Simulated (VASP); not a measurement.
# LaTiO3 (Pm-3m) in VASP: further runs

Runs on LaTiO3. Level: r2SCAN. Tasks: single point, relaxation of cell and atoms.

All numbers are computed with VASP 6.6.1; they aren't measurements. Logs are shortened: lines on timing, memory, paths and dates and some standing lists are left out, and cuts for length are marked.

### Step 1. The cell of the first run

It takes space group Pm-3m (No. 221, cubic). Conventional cell: a = 3.933 Å, b = 3.933 Å, c = 3.933 Å, α = 90.00°, β = 90.00°, γ = 90.00°. O (site symmetry 4/mmm) has 2 Ti at 1.97 Å within 2.6 Å. Within 2.6 Å of Ti (site symmetry m-3m) lie 6 O at 1.97 Å. La (site symmetry m-3m) has 12 O at 2.78 Å and 8 Ti at 3.41 Å within 3.7 Å.

### Step 2. Single point, r2SCAN

Input file POSCAR:

```
LaTiO3
1.0
    3.9326929379      0.0000000000      0.0000000000
    0.0000000000      3.9326929379      0.0000000000
    0.0000000000      0.0000000000      3.9326929379
O Ti La
3 1 1
Direct
    0.5000000000      0.5000000000      0.0000000000
    0.0000000000      0.5000000000      0.5000000000
    0.5000000000      0.0000000000      0.5000000000
    0.5000000000      0.5000000000      0.5000000000
    0.0000000000      0.0000000000      0.0000000000
```

Input file INCAR.step1:

```
ALGO = Normal
EDIFF = 1E-4
ENCUT = 520
GGA = PE
ISMEAR = -1
LASPH = T
LCHARG = F
LREAL = F
LWAVE = T
NBANDS = 28
NELM = 60
PREC = Accurate
SIGMA = 0.0193
```

Input file INCAR.step2:

```
ALGO = Normal
EDIFF = 1E-7
ENCUT = 520
ISIF = 2
ISMEAR = -1
ISTART = 1
LASPH = T
LCHARG = F
LMIXTAU = T
LREAL = F
LWAVE = F
METAGGA = R2SCAN
NBANDS = 28
NELM = 60
PREC = Accurate
SIGMA = 0.0193
```

Input file KPOINTS:

```
k-points
0
Gamma
  8 8 8
```

Potentials or basis: VASP PAW PBE potentials, release 64 (O, Ti_sv, La).

Command:

```sh
$ cat potpaw_PBE.64/O/POTCAR potpaw_PBE.64/Ti_sv/POTCAR potpaw_PBE.64/La/POTCAR > POTCAR
$ cp INCAR.step1 INCAR
$ mpirun -np 1 vasp_std > vasp.out
$ cp INCAR.step2 INCAR
$ mpirun -np 1 vasp_std > vasp.out
```

OUTCAR:

```text
EDIFF = 1E-7
   ENCUT = 520
   ISIF = 2
   ISMEAR = -1
   ISTART = 1
   LASPH = T
   LREAL = F
   METAGGA = R2SCAN
   NELM = 60
   PREC = Accurate

 ion  position               nearest neighbor table
   1  0.500  0.500  0.000-   4 1.97   4 1.97   5 2.78   5 2.78   5 2.78   5 2.78
   2  0.000  0.500  0.500-   4 1.97   4 1.97   5 2.78   5 2.78   5 2.78   5 2.78
   3  0.500  0.000  0.500-   4 1.97   4 1.97   5 2.78   5 2.78   5 2.78   5 2.78
   4  0.500  0.500  0.500-   1 1.97   2 1.97   3 1.97   1 1.97   3 1.97   2 1.97
   5  0.000  0.000  0.000-   1 2.78   2 2.78   3 2.78   2 2.78   3 2.78   1 2.78   2 2.78   2 2.78
                             1 2.78   3 2.78   3 2.78   1 2.78

  LATTYP: Found a simple cubic cell.
 ALAT       =     3.9326929379

  Lattice vectors:

 A1 = (   3.9326929379,   0.0000000000,   0.0000000000)
 A2 = (   0.0000000000,   3.9326929379,   0.0000000000)
 A3 = (   0.0000000000,   0.0000000000,   3.9326929379)

Analysis of symmetry for initial positions (statically):
=====================================================================
 Subroutine PRICEL returns:
 Original cell was already a primitive cell.

 Routine SETGRP: Setting up the symmetry group for a
 simple cubic supercell.

 Subroutine GETGRP returns: Found 48 space group operations
 (whereof 48 operations were pure point group operations)
 out of a pool of 48 trial point group operations.

The static configuration has the point symmetry O_h .

Analysis of symmetry for dynamics (positions and initial velocities):
=====================================================================
 Subroutine PRICEL returns:
 Original cell was already a primitive cell.

 Routine SETGRP: Setting up the symmetry group for a
 simple cubic supercell.

 Subroutine GETGRP returns: Found 48 space group operations
 (whereof 48 operations were pure point group operations)
 out of a pool of 48 trial point group operations.

The dynamic configuration has the point symmetry O_h .

 Subroutine INISYM returns: Found 48 space group operations
 (whereof 48 operations are pure point group operations),
 and found     1 'primitive' translations

----------------------------------------------------------------------------------------

                                     Primitive cell

  volume of cell :      60.8233

  direct lattice vectors                    reciprocal lattice vectors
     3.932692938  0.000000000  0.000000000     0.254278688  0.000000000  0.000000000
     0.000000000  3.932692938  0.000000000     0.000000000  0.254278688  0.000000000
     0.000000000  0.000000000  3.932692938     0.000000000  0.000000000  0.254278688

  length of vectors
     3.932692938  3.932692938  3.932692938     0.254278688  0.254278688  0.254278688

  position of ions in fractional coordinates (direct lattice)
     0.500000000  0.500000000  0.000000000
     0.000000000  0.500000000  0.500000000
     0.500000000  0.000000000  0.500000000
     0.500000000  0.500000000  0.500000000
     0.000000000  0.000000000  0.000000000

  ion indices of the primitive-cell ions
   primitive index   ion index
                 1           1
                 2           2
                 3           3
                 4           4
                 5           5

----------------------------------------------------------------------------------------

 KPOINTS: k-points

Automatic generation of k-mesh.
 Grid dimensions read from file:
 generate k-points for:    8    8    8

 Generating k-lattice:

  Cartesian coordinates                     Fractional coordinates (reciprocal lattice)
     0.031784836  0.000000000  0.000000000     0.125000000  0.000000000  0.000000000
     0.000000000  0.031784836  0.000000000     0.000000000  0.125000000  0.000000000
     0.000000000  0.000000000  0.031784836     0.000000000  0.000000000  0.125000000

  Length of vectors
     0.031784836  0.031784836  0.031784836

  Shift w.r.t. Gamma in fractional coordinates (k-lattice)
     0.000000000  0.000000000  0.000000000

 Subroutine IBZKPT returns following result:
 ===========================================

 Found     35 irreducible k-points:

 Following reciprocal coordinates:
            Coordinates               Weight
  0.000000  0.000000  0.000000      1.000000
  0.125000  0.000000  0.000000      6.000000
  0.250000  0.000000  0.000000      6.000000
  0.375000  0.000000  0.000000      6.000000
  0.500000  0.000000  0.000000      3.000000
  0.125000  0.125000  0.000000     12.000000
[... 16 lines left out ...]
  0.375000  0.375000  0.125000     24.000000
  0.500000  0.375000  0.125000     24.000000
 [... further k-points ...]
   k-points           NKPTS =     35   k-points in BZ     NKDIM =     35   number of bands    NBANDS=     28
   number of dos      NEDOS =    301   number of ions     NIONS =      5
   total plane-waves  NPLWV =  27000
   dimension x,y,z NGX =    30 NGY =   30 NGZ =   30
   dimension x,y,z NGXF=    60 NGYF=   60 NGZF=   60
   ions per type =               3   1   1
   NGX,Y,Z   is equivalent  to a cutoff of  12.68, 12.68, 12.68 a.u.
   NGXF,Y,Z  is equivalent  to a cutoff of  25.36, 25.36, 25.36 a.u.
 SYSTEM =  unknown system
   PREC   = accura    normal or accurate (medium, high low for compatibility)
   ISTART =      1    job   : 0-new  1-cont  2-samecut
   ICHARG =      0    charge: 1-file 2-atom 10-const
   ISPIN  =      1    spin polarized calculation?
   LNONCOLLINEAR =      F non collinear calculations
   LSORBIT =      F    spin-orbit coupling
   LASPH  =      T    aspherical Exc in radial PAW
   ENCUT  =  520.0 eV  38.22 Ry    6.18 a.u.   7.31  7.31  7.31*2*pi/ulx,y,z
   NELM   =     60;   NELMIN=  2; NELMDL=  0     # of ELM steps
   EDIFF  = 0.1E-06   stopping-criterion for ELM
   LREAL  =      F    real-space projection
   EDIFFG = 0.1E-05   stopping-criterion for IOM
   NSW    =      0    number of steps for IOM
   IBRION =     -1    ionic relax: 0-MD 1-quasi-New 2-CG
   NFREE  =      0    steps in history (QN), initial steepest desc. (CG)
   ISIF   =      2    stress and relaxation
   ISYM   =      2    0-nonsym 1-usesym 2-fastsym
   POTIM  = 0.5000    time-step for ionic-motion
   TEBEG  =    0.0;   TEEND  =   0.0 temperature during run
   PSTRESS=    0.0 pullay stress
   NELECT =      41.0000    total number of electrons
   NUPDOWN=      -1.0000    fix difference up-down
   EMIN   =  10.00;   EMAX   =-10.00  energy-range for DOS
   EFERMI =   0.00;   METHOD = LEGACY
   ISMEAR =    -1;   SIGMA  =   0.02  broadening in eV -4-tet -1-fermi 0-gaus
   EFERMI_NEDOS =   21; number of points for ismear=-14 and -15
   IALGO  =     38    algorithm
   IMIX   =      4    mixing-type and parameters
     AMIX     =   0.40;   BMIX     =  1.00
     AMIX_MAG =   1.60;   BMIX_MAG =  1.00
  volume/ion in A,a.u.               =      12.16        82.09
  Fermi-wavevector in a.u.,A,eV,Ry     =   1.435421  2.712553 28.033914  2.060435
  Thomas-Fermi vector in A             =   2.554722
   LORBIT       =      0    0 simple, 1 ext, 2 COOP (PROOUT), +10 PAW based schemes
   METAGGA = R2SCAN    functional components
   LHFCALC =     F    Hartree Fock is set to
   AEXX    =    0.0000 exact exchange contribution
   IVDW    =     0    specifies the selected vdW correction
   LEPSILON=     F    determine dielectric tensor
   LRPA    =     F    only Hartree local field effects (RPA)
 non-spin polarized calculation
  energy-cutoff  :      520.00
  volume of cell :       60.82
 maximum number of plane-waves:      1666
 NGX is ok and might be reduce to    30
   NGX = 15   NGY = 15   NGZ = 15

 number of electron      40.9999993 magnetization

 Free energy of the ion-electron system (eV)
  ---------------------------------------------------
  ext. energy  EPLUGINS =         0.00000000
  ---------------------------------------------------
  free energy    TOTEN  =       -78.11658216 eV

  energy without entropy =      -78.11298982  energy(sigma->0) =      -78.11478599

 E-fermi :  11.0881     XC(G=0): -12.3297

 val. band max:       11.0862148785   @ k =   0.2500   0.1250   0.0000
 cond. band min:      11.1106171839   @ k =   0.2500   0.2500   0.0000
 fundamental gap:      0.0244023054
 Fermi energy:        11.0880852770

 k-point     1 :       0.0000    0.0000    0.0000
  band No.  band energies     occupation
      1     -49.7704      2.00000
      2     -25.0653      2.00000
      3     -25.0653      2.00000
      4     -25.0653      2.00000
      5     -24.4897      2.00000
      6     -11.2247      2.00000
[... 20 lines left out ...]
     27      12.3471      0.00000
     28      12.3471      0.00000

 k-point     2 :       0.1250    0.0000    0.0000
  band No.  band energies     occupation
      1     -49.7701      2.00000
      2     -25.0868      2.00000
      3     -25.0648      2.00000
      4     -25.0648      2.00000
      5     -24.4735      2.00000
      6     -11.2575      2.00000
[... 20 lines left out ...]
     27      12.3442      0.00000
     28      12.3455      0.00000

 k-point     3 :       0.2500    0.0000    0.0000
  band No.  band energies     occupation
      1     -49.7695      2.00000
      2     -25.1358      2.00000
      3     -25.0635      2.00000
      4     -25.0635      2.00000
      5     -24.4371      2.00000
      6     -11.4014      2.00000
[... 20 lines left out ...]
     27      12.3452      0.00000
     28      12.3452      0.00000

 k-point     4 :       0.3750    0.0000    0.0000
  band No.  band energies     occupation
      1     -49.7688      2.00000
      2     -25.1815      2.00000
      3     -25.0622      2.00000
      4     -25.0622      2.00000
      5     -24.4035      2.00000
      6     -11.5822      2.00000
[... 20 lines left out ...]
     27      12.3634      0.00000
     28      12.3972      0.00000

 k-point     5 :       0.5000    0.0000    0.0000
  band No.  band energies     occupation
      1     -49.7686      2.00000
      2     -25.1997      2.00000
      3     -25.0617      2.00000
      4     -25.0617      2.00000
      5     -24.3902      2.00000
      6     -11.6592      2.00000
[... 20 lines left out ...]
     27      12.3738      0.00000
     28      12.4735      0.00000

 k-point     6 :       0.1250    0.1250    0.0000
  band No.  band energies     occupation
      1     -49.7699      2.00000
      2     -25.0912      2.00000
      3     -25.0791      2.00000
      4     -25.0642      2.00000
      5     -24.4601      2.00000
      6     -11.2639      2.00000
[... 463 lines left out ...]
      5     -24.3910      2.00000
      6     -11.2015      2.00000
[... 20 lines left out ...]
     27      12.3196      0.00000
     28      12.3951      0.00000

 k-point    22 :       0.5000    0.2500    0.1250
  band No.  band energies     occupation
      1     -49.7674      2.00000
      2     -25.1761      2.00000
      3     -25.1102      2.00000
      4     -25.0744      2.00000
      5     -24.3847      2.00000
      6     -11.2228      2.00000
[... 20 lines left out ...]
     27      12.3221      0.00000
     28      12.4616      0.00000

 k-point    23 :       0.3750    0.3750    0.1250
  band No.  band energies     occupation
      1     -49.7670      2.00000
      2     -25.1532      2.00000
      3     -25.1448      2.00000
      4     -25.0738      2.00000
      5     -24.3841      2.00000
      6     -10.9742      2.00000
[... 20 lines left out ...]
     27      12.3004      0.00000
     28      12.4511      0.00000

 k-point    24 :       0.5000    0.3750    0.1250
  band No.  band energies     occupation
      1     -49.7668      2.00000
      2     -25.1637      2.00000
      3     -25.1444      2.00000
      4     -25.0732      2.00000
      5     -24.3812      2.00000
      6     -10.8906      2.00000
[... 20 lines left out ...]
     27      12.2916      0.00000
     28      12.4871      0.00000

 [... further k-points ...]

------------------------ aborting loop because EDIFF is reached ----------------------------------------

  FORCE on cell =-STRESS in cart. coord.  units (eV):
  Direction    XX          YY          ZZ          XY          YZ          ZX
  --------------------------------------------------------------------------------------
  -------------------------------------------------------------------------------------
  Total        0.1408231      0.1408231      0.1408231      0.0000000      0.0000000     -0.0000000
  in kB        3.7094902      3.7094902      3.7094902      0.0000000      0.0000000     -0.0000000
  external PRESSURE =       3.7094902 kB  Pullay stress =       0.0000000 kB

 VOLUME and BASIS-vectors are now :
 -----------------------------------------------------------------------------
  energy-cutoff  :      520.00
  volume of cell :       60.82
      direct lattice vectors                 reciprocal lattice vectors
     3.932692938  0.000000000  0.000000000     0.254278688  0.000000000  0.000000000
     0.000000000  3.932692938  0.000000000     0.000000000  0.254278688  0.000000000
     0.000000000  0.000000000  3.932692938     0.000000000  0.000000000  0.254278688

 POSITION                                       TOTAL-FORCE (eV/Angst)
 -----------------------------------------------------------------------------------
      1.96635      1.96635      0.00000         0.000000      0.000000      0.000000
      0.00000      1.96635      1.96635         0.000000      0.000000      0.000000
      1.96635      0.00000      1.96635         0.000000      0.000000      0.000000
      1.96635      1.96635      1.96635         0.000000      0.000000      0.000000
      0.00000      0.00000      0.00000         0.000000      0.000000      0.000000
 -----------------------------------------------------------------------------------
    total drift:                               -0.000000     -0.000000      0.000000

  FREE ENERGIE OF THE ION-ELECTRON SYSTEM (eV)
  ---------------------------------------------------
  free  energy   TOTEN  =       -78.1165821606 eV

  energy  without entropy=      -78.1129898170  energy(sigma->0) =      -78.11478599
```

Run time: 2.5 min. Hardware: 1 thread of AMD EPYC 9R45 (Zen 5), shared host; peak memory 0.19 GiB.

What came out:

- Free energy: -78.1166 eV
- Pressure: 0.4 GPa
- Band gap on the k mesh: zero (an odd number of electrons rules out a gap without spin polarisation)

Levels at points of the mesh, in eV from the Fermi level:
```csv
k point,band 18,band 19,band 20,band 21,band 22,band 23
"(0.00, 0.00, 0.00)",-4.35,-4.35,-4.35,-0.90,-0.90,-0.90
"(0.50, 0.00, 0.00)",-6.32,-4.82,-4.82,-0.68,0.78,0.88
"(0.50, 0.50, 0.00)",-5.57,-5.57,-4.40,0.83,0.83,1.04
"(0.50, 0.50, 0.50)",-4.35,-4.35,-4.35,0.88,0.88,0.88
```

Caveat: the PAW data sets were made with another functional, which shifts forces and pressure a little; spin-orbit coupling is left out, which moves the levels of the heavy elements; an odd number of electrons without spin polarisation forces a metal; a magnetic or distorted state may lie lower; semilocal functionals often make such compounds metallic where correlation or magnetic order opens a gap, which also shifts bond lengths.

(Continued in part 2 of 2.)

The gap in the log of VASP goes by the Fermi energy; the results here count the filled bands.